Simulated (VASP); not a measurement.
# BRh4 in VASP: single point with PBEsol

Aim: the single point of BRh4 with PBEsol.

Everything below comes from runs of VASP 6.6.1. Logs are shortened: lines on timing, memory, paths and dates and some standing lists are left out, and cuts for length are marked.

## Step 1: The cell of the first run

The cell holds a slab with vacuum, 5 atoms: a = 2.673 Å, b = 2.673 Å, c = 24.670 Å, α = 90.00°, β = 90.00°, γ = 90.00°.

## Step 2: Single point, PBEsol

INCAR reads:

```
SYSTEM = BRh4
ALGO = Normal
DIPOL = 0.5 0.5 0.495
EDIFF = 1E-6
ENCUT = 460
GGA = PS
GGA_COMPAT = .False.
IDIPOL = 3
ISIF = 2
ISMEAR = 0
LASPH = .True.
LCHARG = .False.
LDIPOL = .True.
LREAL = .False.
LWAVE = .False.
NBANDS = 44
NELM = 120
NELMDL = -8
PREC = Accurate
SIGMA = 0.1
```

KPOINTS reads:

```
k-points
0
Gamma
  11 11 1
  0 0 0
```

POSCAR reads:

```
BRh4
1.0
    2.6728587967      0.0000000000      0.0000000000
    0.0000000000      2.6728587967      0.0000000000
    0.0000000000      0.0000000000     24.6699897408
Rh B
4 1
Direct
    0.5000000000      0.5000000000      0.3445481773
    0.0000000000      0.0000000000      0.4211593393
    0.5000000000      0.5000000000      0.4958843485
    0.0000000000      0.0000000000      0.5780121822
    0.0000000000      0.5000000000      0.6344297217
```

Potentials or basis: VASP PAW PBE potentials, release 64 (Rh_sv_GW, B).

Started as:

```bash
$ cat potpaw_PBE.64/Rh_sv_GW/POTCAR potpaw_PBE.64/B/POTCAR > POTCAR
$ mpirun -np 1 vasp_std > vasp.out
```

OUTCAR:

```text
SYSTEM = BRh4
   EDIFF = 1E-6
   ENCUT = 460
   GGA = PS
   ISIF = 2
   ISMEAR = 0
   LASPH = .True.
   LREAL = .False.
   NELM = 120
   NELMDL = -8
   PREC = Accurate

 ion  position               nearest neighbor table
   1  0.500  0.500  0.345-
   2  0.000  0.000  0.421-   3 2.64   3 2.64   3 2.64   3 2.64
   3  0.500  0.500  0.496-   2 2.64   2 2.64   2 2.64   2 2.64
   4  0.000  0.000  0.578-   5 1.93   5 1.93
   5  0.000  0.500  0.634-   4 1.93   4 1.93

  LATTYP: Found a simple tetragonal cell.
 ALAT       =     2.6728587967
 C/A-ratio  =     9.2298140745

  Lattice vectors:

 A1 = (   2.6728587967,   0.0000000000,   0.0000000000)
 A2 = (   0.0000000000,   2.6728587967,   0.0000000000)
 A3 = (   0.0000000000,   0.0000000000,  24.6699897408)

Analysis of symmetry for initial positions (statically):
=====================================================================
 Subroutine PRICEL returns:
 Original cell was already a primitive cell.

 Routine SETGRP: Setting up the symmetry group for a
 simple tetragonal supercell.

 Subroutine GETGRP returns: Found  4 space group operations
 (whereof  4 operations were pure point group operations)
 out of a pool of 16 trial point group operations.

The static configuration has the point symmetry C_2v.

Analysis of symmetry for dynamics (positions and initial velocities):
=====================================================================
 Subroutine PRICEL returns:
 Original cell was already a primitive cell.

 Routine SETGRP: Setting up the symmetry group for a
 simple tetragonal supercell.

 Subroutine GETGRP returns: Found  4 space group operations
 (whereof  4 operations were pure point group operations)
 out of a pool of 16 trial point group operations.

The dynamic configuration has the point symmetry C_2v.

 Subroutine INISYM returns: Found  4 space group operations
 (whereof  4 operations are pure point group operations),
 and found     1 'primitive' translations

----------------------------------------------------------------------------------------

                                     Primitive cell

  volume of cell :     176.2467

  direct lattice vectors                    reciprocal lattice vectors
     2.672858797  0.000000000  0.000000000     0.374131249  0.000000000  0.000000000
     0.000000000  2.672858797  0.000000000     0.000000000  0.374131249  0.000000000
[... 99 lines left out ...]
   POTIM  = 0.5000    time-step for ionic-motion
   TEBEG  =    0.0;   TEEND  =   0.0 temperature during run
   PSTRESS=    0.0 pullay stress
   NELECT =      71.0000    total number of electrons
   NUPDOWN=      -1.0000    fix difference up-down
   EMIN   =  10.00;   EMAX   =-10.00  energy-range for DOS
   EFERMI =   0.00;   METHOD = LEGACY
   ISMEAR =     0;   SIGMA  =   0.10  broadening in eV -4-tet -1-fermi 0-gaus
   EFERMI_NEDOS =   21; number of points for ismear=-14 and -15
   IALGO  =     38    algorithm
   IMIX   =      4    mixing-type and parameters
     AMIX     =   0.40;   BMIX     =  1.00
     AMIX_MAG =   1.60;   BMIX_MAG =  1.00
  volume/ion in A,a.u.               =      35.25       237.87
  Fermi-wavevector in a.u.,A,eV,Ry     =   1.209077  2.284824 19.889909  1.461867
  Thomas-Fermi vector in A             =   2.344665
   LORBIT       =      0    0 simple, 1 ext, 2 COOP (PROOUT), +10 PAW based schemes
   GGA     = PS    functional components
   LHFCALC =     F    Hartree Fock is set to
   AEXX    =    0.0000 exact exchange contribution
   IVDW    =     0    specifies the selected vdW correction
   LEPSILON=     F    determine dielectric tensor
   LRPA    =     F    only Hartree local field effects (RPA)
 non-spin polarized calculation
 Gauss-broadening in eV      SIGMA  =   0.10
  energy-cutoff  :      460.00
  volume of cell :      176.25
 maximum number of plane-waves:      4011
   NGX =  9   NGY =  9   NGZ = 87

 dipolmoment           0.000000      0.000000      0.073406 electrons x Angstroem

 number of electron      70.9999972 magnetization

 dipolmoment           0.000000      0.000000     -0.007430 electrons x Angstroem

 Free energy of the ion-electron system (eV)
  ---------------------------------------------------
  ext. energy  EPLUGINS =         0.00000000
  ---------------------------------------------------
  free energy    TOTEN  =       -32.56823286 eV

  energy without entropy =      -32.54274450  energy(sigma->0) =      -32.55548868

 E-fermi :   0.4497     XC(G=0):  -5.7616

 val. band max:        0.4361643448   @ k =   0.4545   0.0000   0.0000
 cond. band min:       0.4741643183   @ k =   0.0909   0.0909   0.0000
 fundamental gap:      0.0379999735
 Fermi energy:         0.4497431614

 k-point     1 :       0.0000    0.0000    0.0000
  band No.  band energies     occupation
      1     -78.4625      2.00000
      2     -78.2430      2.00000
      3     -78.1915      2.00000
      4     -77.6523      2.00000
      5     -46.5153      2.00000
      6     -46.3469      2.00000
[... 1117 lines left out ...]
     43       7.0371      0.00000
     44       7.6831      0.00000

 [... further k-points ...]

------------------------ aborting loop because EDIFF is reached ----------------------------------------

 vacuum level on the upper side and lower side of the slab       (xc-potential included)        -0.095         0.089

  FORCE on cell =-STRESS in cart. coord.  units (eV):
  Direction    XX          YY          ZZ          XY          YZ          ZX
  --------------------------------------------------------------------------------------
  -------------------------------------------------------------------------------------
  Total       -2.5908013     -1.0120247     -2.0129571      0.0000000      0.0000000      0.0000000
  in kB      -23.5517771     -9.1998487    -18.2988632      0.0000000      0.0000000      0.0000000
  external PRESSURE =     -17.0168297 kB  Pullay stress =       0.0000000 kB

 VOLUME and BASIS-vectors are now :
 -----------------------------------------------------------------------------
  energy-cutoff  :      460.00
  volume of cell :      176.25
      direct lattice vectors                 reciprocal lattice vectors
     2.672858797  0.000000000  0.000000000     0.374131249  0.000000000  0.000000000
     0.000000000  2.672858797  0.000000000     0.000000000  0.374131249  0.000000000
     0.000000000  0.000000000 24.669989741     0.000000000  0.000000000  0.040535080

 POSITION                                       TOTAL-FORCE (eV/Angst)
 -----------------------------------------------------------------------------------
      1.33643      1.33643      8.50000         0.000000      0.000000      0.548809
      0.00000      0.00000     10.39000         0.000000      0.000000     -0.545688
      1.33643      1.33643     12.23346         0.000000      0.000000     -0.002346
      0.00000      0.00000     14.25955         0.000000      0.000000     -0.040120
      0.00000      1.33643     15.65137         0.000000      0.000000      0.039344
 -----------------------------------------------------------------------------------
    total drift:                                0.000000      0.000000      0.005422

  FREE ENERGIE OF THE ION-ELECTRON SYSTEM (eV)
  ---------------------------------------------------
  free  energy   TOTEN  =       -32.5682328577 eV

  energy  without entropy=      -32.5427445008  energy(sigma->0) =      -32.55548868

 vacuum level on the upper side and lower side of the slab         5.323         5.512
```

stdout:

```text
POSCAR found type information on POSCAR RhB
 POSCAR found :  2 types and       5 ions
 scaLAPACK will be used
 -----------------------------------------------------------------------------
|                                                                             |
|                                                                             |
|     You enforced a specific xc type in the INCAR file but a different       |
|     I HOPE YOU KNOW WHAT YOU ARE DOING!                                     |
|                                                                             |
 -----------------------------------------------------------------------------

 LDA part: xc-table for (Slater+PW92), standard interpolation
 POSCAR, INCAR and KPOINTS ok, starting setup
 FFT: planning ... GRIDC
 FFT: planning ... GRID_SOFT
 FFT: planning ... GRID
 WAVECAR not read
 entering main loop
```

Wall time 34 min (1 thread of Intel Xeon Platinum 8375C at 2.90GHz (Ice Lake), shared host); peak memory 0.39 GiB.

What came out:

| Item | Value |
| --- | --- |
| Free energy | -32.5682 eV |
| Largest force | 0.549 eV/Å |
| Band gap on the k mesh | zero (an odd number of electrons rules out a gap without spin polarisation) |

Forces in eV/Å, atoms in the order of the input:
```
Rh   0.000  0.000  0.549
Rh   0.000  0.000 -0.546
Rh   0.000  0.000 -0.002
Rh   0.000  0.000 -0.040
B    0.000  0.000  0.039
```

Caveat: the PAW data sets were made with another functional, which shifts forces and pressure a little.

The gap in the log of VASP goes by the Fermi energy; the results here count the filled bands.